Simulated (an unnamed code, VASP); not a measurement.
# Y in two plane-wave programs, part 2 of 2

One calculation is typed for both programs; each brings its own data sets. How far apart do they land? The cell is taken from a series of runs on this material, whose earlier steps may have relaxed, scaled, displaced or heated it; both programs get it as it stands.

VASP 6.6.1 and the unnamed code.

So far: The starting structure; the unnamed code: zone-centre phonons, PBEsol.

## 3. VASP: zone-centre phonons, PBEsol

Level of this step: PBEsol; plane waves and PAW (Y_sv) (VASP).

The same cell, functional, mesh and smearing now go to VASP, with its own data sets.

Lines of VASP's logs that name or quote its potential files are left out.

Contents of INCAR:

```
SYSTEM = Y
PREC = Accurate
ENCUT = 500
EDIFF = 1E-08
NELM = 120
ISMEAR = 1
SIGMA = 0.2
LREAL = .FALSE.
ALGO = Normal
GGA = PS
NBANDS = 17
LASPH = .TRUE.
LORBIT = 11
LWAVE = .FALSE.
LCHARG = .FALSE.
ISIF = 2
IBRION = 8
GGA_COMPAT = .FALSE.
KPAR = 2
```

Contents of POSCAR:

```
Y
1.0
    3.4666822088      0.0000000000      0.0000000000
   -1.7333411044      3.0022348596      0.0000000000
    0.0000000000      0.0000000000      5.4130819241
Y
2
Direct
    0.3333333334      0.6666666668      0.2500000000
    0.6666666668      0.3333333334      0.7500000000
```

Contents of KPOINTS:

```
Automatic mesh
0
Gamma
15 15 8
0 0 0
```

The projector-augmented-wave data sets are Y_sv (PBE family, release 64).

Started as:

```sh
$ mpirun -np 2 vasp_std
```

Numbers of over 12 decimals in the logs are rounded to 6 here.

What it wrote:

```text
[banner, memory and clock lines left out]
running    2 mpi-ranks, on    1 nodes
 distrk:  each k-point on    1 cores,    2 groups
 distr:  one band on    1 cores,    1 groups

 POSCAR found type information on POSCAR Y
 POSCAR found :  1 types and       2 ions
|                                                                             |
|               ----> ADVICE to this user running VASP <----                  |
|                                                                             |
|     You enforced a specific xc type in the INCAR file but a different       |
|     [... a line on the potential file left out ...]
|     I HOPE YOU KNOW WHAT YOU ARE DOING!                                     |
|                                                                             |

 LDA part: xc-table for (Slater+PW92), standard interpolation
 POSCAR, INCAR and KPOINTS ok, starting setup
 FFT: planning ... GRIDC
 FFT: planning ... GRID_SOFT
 FFT: planning ... GRID
 WAVECAR not read
 entering main loop
       N       E                     dE             d eps       ncg     rms          rms(c)
DAV:   1     0.859866146876E+02    0.85987E+02   -0.11335E+04  4590   0.122E+03
DAV:   2    -0.688118994756E+01   -0.92868E+02   -0.91536E+02  5815   0.265E+02
DAV:   3    -0.137297332249E+02   -0.68485E+01   -0.68046E+01  7997   0.439E+01
DAV:   4    -0.138928549393E+02   -0.16312E+00   -0.16291E+00  5543   0.723E+00
DAV:   5    -0.138969331962E+02   -0.40783E-02   -0.40776E-02  6645   0.820E-01    0.362E+01
DAV:   6    -0.135939726370E+02    0.30296E+00   -0.40534E-01  4923   0.421E+00    0.223E+01
DAV:   7    -0.135633646190E+02    0.30608E-01   -0.80748E-01  6535   0.532E+00    0.187E+00
DAV:   8    -0.135508510283E+02    0.12514E-01   -0.13304E-01  5756   0.227E+00    0.486E-01
DAV:   9    -0.135508129230E+02    0.38105E-04   -0.46953E-03  6219   0.468E-01    0.166E-01
DAV:  10    -0.135507877547E+02    0.25168E-04   -0.61190E-04  5915   0.205E-01    0.615E-02
DAV:  11    -0.135507934335E+02   -0.56788E-05   -0.39974E-05  6760   0.441E-02    0.595E-02
DAV:  12    -0.135507897443E+02    0.36891E-05   -0.79353E-06  5350   0.221E-02    0.142E-02
DAV:  13    -0.135507897890E+02   -0.44714E-07   -0.75811E-07  5930   0.736E-03    0.761E-04
DAV:  14    -0.135507897673E+02    0.21700E-07   -0.21526E-08  4468   0.998E-04    0.874E-04
DAV:  15    -0.135507897560E+02    0.11321E-07   -0.23369E-09  3140   0.341E-04    0.540E-04
DAV:  16    -0.135507897472E+02    0.87875E-08   -0.13075E-09  2903   0.238E-04
   1 F= -.13550790E+02 E0= -.13550600E+02  d E =-.568446E-03
 Linear response reoptimize wavefunctions to high precision
DAV:   1    -0.135507897423E+02    0.48794E-08   -0.57663E-10  3394   0.152E-04
DAV:   2    -0.135507897423E+02    0.90949E-11   -0.13819E-10  2885   0.650E-05
 Linear response DOF=           2
 Linear response progress:
  Degree of freedom:   1/  2
       N       E                     dE             d eps       ncg     rms          rms(c)
RMM:   1    -0.264468582663E+00   -0.26447E+00    0.39743E+00 22621   0.107E+01
RMM:   2    -0.249609548099E+00    0.14859E-01   -0.18900E-01 32697   0.200E+00    0.181E-01
RMM:   3    -0.251095324975E+00   -0.14858E-02   -0.15611E-02 38948   0.618E-01    0.884E-02
RMM:   4    -0.251520329101E+00   -0.42500E-03   -0.25766E-03 44816   0.223E-01    0.289E-02
RMM:   5    -0.251557682034E+00   -0.37353E-04   -0.48760E-04 47781   0.967E-02    0.187E-02
RMM:   6    -0.251435906714E+00    0.12178E-03   -0.10084E-04 47607   0.365E-02    0.538E-03
RMM:   7    -0.251378462621E+00    0.57444E-04   -0.99109E-05 48475   0.198E-02    0.177E-03
RMM:   8    -0.251369520204E+00    0.89424E-05   -0.87521E-05 48094   0.103E-02    0.138E-03
RMM:   9    -0.251357462509E+00    0.12058E-04   -0.58088E-05 48965   0.653E-03    0.780E-04
RMM:  10    -0.251353631787E+00    0.38307E-05   -0.40395E-05 49044   0.431E-03    0.405E-04
RMM:  11    -0.251351926723E+00    0.17051E-05   -0.23460E-05 49026   0.313E-03    0.154E-04
RMM:  12    -0.251352214933E+00   -0.28821E-06   -0.13078E-05 49428   0.241E-03    0.118E-04
RMM:  13    -0.251351904446E+00    0.31049E-06   -0.76389E-06 49376   0.195E-03    0.119E-04
RMM:  14    -0.251352055415E+00   -0.15097E-06   -0.47273E-06 49304   0.165E-03    0.211E-04
RMM:  15    -0.251352732819E+00   -0.67740E-06   -0.28509E-06 46590   0.144E-03    0.360E-04
RMM:  16    -0.251352249425E+00    0.48339E-06   -0.17964E-06 47233   0.126E-03    0.304E-04
RMM:  17    -0.251352651443E+00   -0.40202E-06   -0.10544E-06 47738   0.112E-03    0.411E-04
RMM:  18    -0.251352724457E+00   -0.73013E-07   -0.43483E-07 48301   0.100E-03    0.449E-04
RMM:  19    -0.251352484475E+00    0.23998E-06   -0.18356E-07 47529   0.912E-04    0.441E-04
RMM:  20    -0.251352429204E+00    0.55272E-07    0.10833E-07 47981   0.833E-04    0.459E-04
 first order change of Fermi-energy   0.28379E-04
 force on displaced ion       1 direction 1 :  -1.326  -0.000   0.000
 Linear response progress:
  Degree of freedom:   2/  2
       N       E                     dE             d eps       ncg     rms          rms(c)
RMM:   1    -0.312425629120E+00   -0.31243E+00    0.42012E+00  7679   0.108E+01
RMM:   2    -0.301905763160E+00    0.10520E-01   -0.19966E-01 11146   0.198E+00    0.431E-01
RMM:   3    -0.304316656569E+00   -0.24109E-02   -0.14255E-02 12438   0.596E-01    0.188E-01
RMM:   4    -0.305065169001E+00   -0.74851E-03   -0.22731E-03 14605   0.234E-01    0.268E-02
RMM:   5    -0.304932852787E+00    0.13232E-03   -0.46092E-04 15207   0.982E-02    0.271E-02
RMM:   6    -0.304839186963E+00    0.93666E-04   -0.10508E-04 15820   0.448E-02    0.810E-03
RMM:   7    -0.304622909642E+00    0.21628E-03   -0.30062E-05 15485   0.200E-02    0.482E-03
RMM:   8    -0.304606975008E+00    0.15935E-04   -0.14796E-05 15948   0.103E-02    0.107E-03
RMM:   9    -0.304596936082E+00    0.10039E-04   -0.62748E-06 16283   0.554E-03    0.482E-04
RMM:  10    -0.304588160734E+00    0.87753E-05   -0.66239E-06 16284   0.336E-03    0.260E-04
RMM:  11    -0.304591603819E+00   -0.34431E-05   -0.35298E-06 16291   0.229E-03    0.190E-04
RMM:  12    -0.304591415298E+00    0.18852E-06    0.30507E-07 16342   0.169E-03    0.214E-04
RMM:  13    -0.304593306268E+00   -0.18910E-05    0.17474E-06 16100   0.136E-03    0.465E-04
RMM:  14    -0.304590550285E+00    0.27560E-05    0.24989E-06 15515   0.117E-03    0.243E-04
[...]
RMM:  32    -0.304587059780E+00    0.15725E-07    0.23193E-07 15690   0.384E-04    0.163E-06
RMM:  33    -0.304587058366E+00    0.14138E-08    0.25038E-07 15109   0.379E-04    0.222E-06
RMM:  34    -0.304587061986E+00   -0.36197E-08    0.17768E-07 14944   0.375E-04    0.434E-06
RMM:  35    -0.304587056503E+00    0.54824E-08    0.16027E-07 15065   0.372E-04    0.547E-06
RMM:  36    -0.304587057974E+00   -0.14704E-08    0.13354E-07 14891   0.369E-04    0.685E-06
RMM:  37    -0.304587058175E+00   -0.20099E-09    0.16217E-07 14914   0.367E-04    0.856E-06
RMM:  38    -0.304587058722E+00   -0.54682E-09    0.11108E-07 14941   0.365E-04    0.944E-06
RMM:  39    -0.304587057376E+00    0.13454E-08    0.65833E-08 14962   0.363E-04    0.105E-05
 first order change of Fermi-energy   0.57215E-04
 force on displaced ion       1 direction 3 :  -0.000  -0.000  -4.564
 Linear response finished
```

OUTCAR, selected parts (step 3):

```text
ion  position               nearest neighbor table
   1  0.333  0.667  0.250-   2 3.37   2 3.37   2 3.37   2 3.37   2 3.37   2 3.37
   2  0.667  0.333  0.750-   1 3.37   1 3.37   1 3.37   1 3.37   1 3.37   1 3.37

  LATTYP: Found a hexagonal cell.
 ALAT       =     3.4666822088
 C/A-ratio  =     1.5614589391

 Subroutine GETGRP returns: Found 24 space group operations
 (whereof 12 operations were pure point group operations)

The static configuration has the point symmetry D_3d.
 The point group associated with its full space group is D_6h.

 Found    135 irreducible k-points:

   k-points           NKPTS =    135   k-points in BZ     NKDIM =    135   number of bands    NBANDS=     17

   dimension x,y,z NGX =    28 NGY =   28 NGZ =   40
   dimension x,y,z NGXF=    56 NGYF=   56 NGZF=   80

   ENCUT  =  500.0 eV  36.75 Ry    6.06 a.u.   6.32  6.32  9.87*2*pi/ulx,y,z

   NELECT =      22.0000    total number of electrons

 k-points in reciprocal lattice and weights: Automatic mesh
   0.00000000  0.00000000  0.00000000       0.001
   0.06666667  0.00000000  0.00000000       0.003
   0.13333333  0.00000000  0.00000000       0.003
   0.20000000  0.00000000  0.00000000       0.003
   0.26666667  0.00000000  0.00000000       0.003
   0.33333333  0.00000000  0.00000000       0.003
   0.40000000  0.00000000  0.00000000       0.003
   0.46666667  0.00000000  0.00000000       0.003
   0.06666667  0.06666667  0.00000000       0.003
[...]
0.33333333  0.26666667  0.50000000       0.007
   0.33333333  0.33333333  0.50000000       0.001

 average (electrostatic) potential at core
       1 -36.3477       2 -36.3477

  Total        1.7403486      1.7403486      1.7459949      0.0000000      0.0000000      0.0000000
  in kB       49.4929731     49.4929731     49.6535457      0.0000000      0.0000000      0.0000000
  external PRESSURE =      49.5464973 kB  Pullay stress =       0.0000000 kB

  energy-cutoff  :      500.00
  volume of cell :       56.34
      direct lattice vectors                 reciprocal lattice vectors
     3.466682209  0.000000000  0.000000000     0.288460245  0.166542600  0.000000000
    -1.733341104  3.002234860  0.000000000     0.000000000  0.333085200  0.000000000
     0.000000000  0.000000000  5.413081924     0.000000000  0.000000000  0.184737644

 POSITION                                       TOTAL-FORCE (eV/Angst)
 -----------------------------------------------------------------------------------
      0.00000      2.00149      1.35327        -0.000000     -0.000000      0.000000
      1.73334      1.00074      4.05981         0.000000      0.000000      0.000000
 -----------------------------------------------------------------------------------
    total drift:                               -0.000000     -0.000000     -0.000000

 Eigenvectors and eigenvalues of the dynamical matrix
 ----------------------------------------------------

   1 f  =    5.009110 THz    31.473165 2PiTHz  167.085919 cm-1    20.716004 meV
             X         Y         Z           dx          dy          dz
      0.000000  2.001490  1.353270     0.000000    0.000000    0.707107
      1.733341  1.000745  4.059811     0.000000    0.000000   -0.707107

   2 f  =    2.699912 THz    16.964045 2PiTHz   90.059358 cm-1    11.165932 meV
             X         Y         Z           dx          dy          dz
      0.000000  2.001490  1.353270    -0.707107    0.000000   -0.000000
      1.733341  1.000745  4.059811     0.707107   -0.000000   -0.000000

   3 f  =    2.699912 THz    16.964045 2PiTHz   90.059358 cm-1    11.165932 meV
             X         Y         Z           dx          dy          dz
      0.000000  2.001490  1.353270     0.000000    0.707107   -0.000000
      1.733341  1.000745  4.059811    -0.000000   -0.707107   -0.000000

   4 f/i=    0.000000 THz     0.000000 2PiTHz    0.000000 cm-1     0.000000 meV
             X         Y         Z           dx          dy          dz
      0.000000  2.001490  1.353270    -0.632085   -0.301268   -0.098519
      1.733341  1.000745  4.059811    -0.632085   -0.301268   -0.098519

   5 f/i=    0.000000 THz     0.000000 2PiTHz    0.000001 cm-1     0.000000 meV
             X         Y         Z           dx          dy          dz
      0.000000  2.001490  1.353270    -0.303279    0.510942    0.383354
      1.733341  1.000745  4.059811    -0.303279    0.510942    0.383354

   6 f/i=    0.000000 THz     0.000000 2PiTHz    0.000002 cm-1     0.000000 meV
             X         Y         Z           dx          dy          dz
      0.000000  2.001490  1.353270     0.092142   -0.384936    0.585947
      1.733341  1.000745  4.059811     0.092142   -0.384936    0.585947

 ELASTIC MODULI CONTR FROM IONIC RELAXATION (kBar)
 Direction    XX          YY          ZZ          XY          YZ          ZX
 --------------------------------------------------------------------------------
 XX         -61.0784     61.0784     -0.0000     -0.0000      0.0000      0.0000
 YY          61.0784    -61.0784      0.0000      0.0000      0.0000      0.0000
 ZZ          -0.0000      0.0000     -0.0000     -0.0000      0.0000      0.0000
 XY          -0.0000      0.0000     -0.0000    -61.0784      0.0000      0.0000
 YZ           0.0000      0.0000      0.0000      0.0000      0.0000      0.0000
 ZX           0.0000      0.0000      0.0000      0.0000      0.0000      0.0000
 --------------------------------------------------------------------------------
```

## 4. Differences

Known differences besides the potentials themselves: the cutoff is 420 eV in the unnamed code and 500 eV in VASP; the unnamed code makes its cores anew for this functional, VASP keeps those of its PBE data sets. Total energies have different zeros and are not compared.

Both answers:

```tsv
quantity	unnamed code	VASP	difference
optical mode 1 to 2 (cm⁻¹)	89.6	90.1	-0.51 %
optical mode 3 (cm⁻¹)	168.0	167.1	+0.52 %
```

Modes are paired by rising frequency, not by their patterns, so a pair may set unlike modes beside each other; they are those without the splitting of longitudinal modes.

## 5. Summary of results

| Quantity | Value |
| --- | --- |
| r.m.s. difference of the optical zone-centre modes, each program's sorted by frequency (zone-centre phonons, PBEsol) | 0.63 cm⁻¹ |
| difference in optical mode 3 (zone-centre phonons, PBEsol) | +0.5 % |

In words: The r.m.s. difference of the optical zone-centre modes, each program's sorted by frequency is 0.63 cm⁻¹ (zone-centre phonons, PBEsol). Among the rows given in per cent, the largest difference of the zone-centre phonons, PBEsol pair is in optical mode 3, +0.5 %. How closely two codes agree says nothing of how well the functional describes the real material.

[Lines on the potential files, build, host, timing and source positions are cut from VASP's logs without a mark.]

[Logs are printed without paths, hosts, clocks, repeated set-up lines and the standing remarks that a program may print on its own settings, such as how far it seeks lower states.]

[Hosts, paths, dates, database ids (printed as entryN), source tags and the programs' standing remarks are cut or masked in the printed files.]

[VASP runs that did not converge can be left out without a line of their own.]
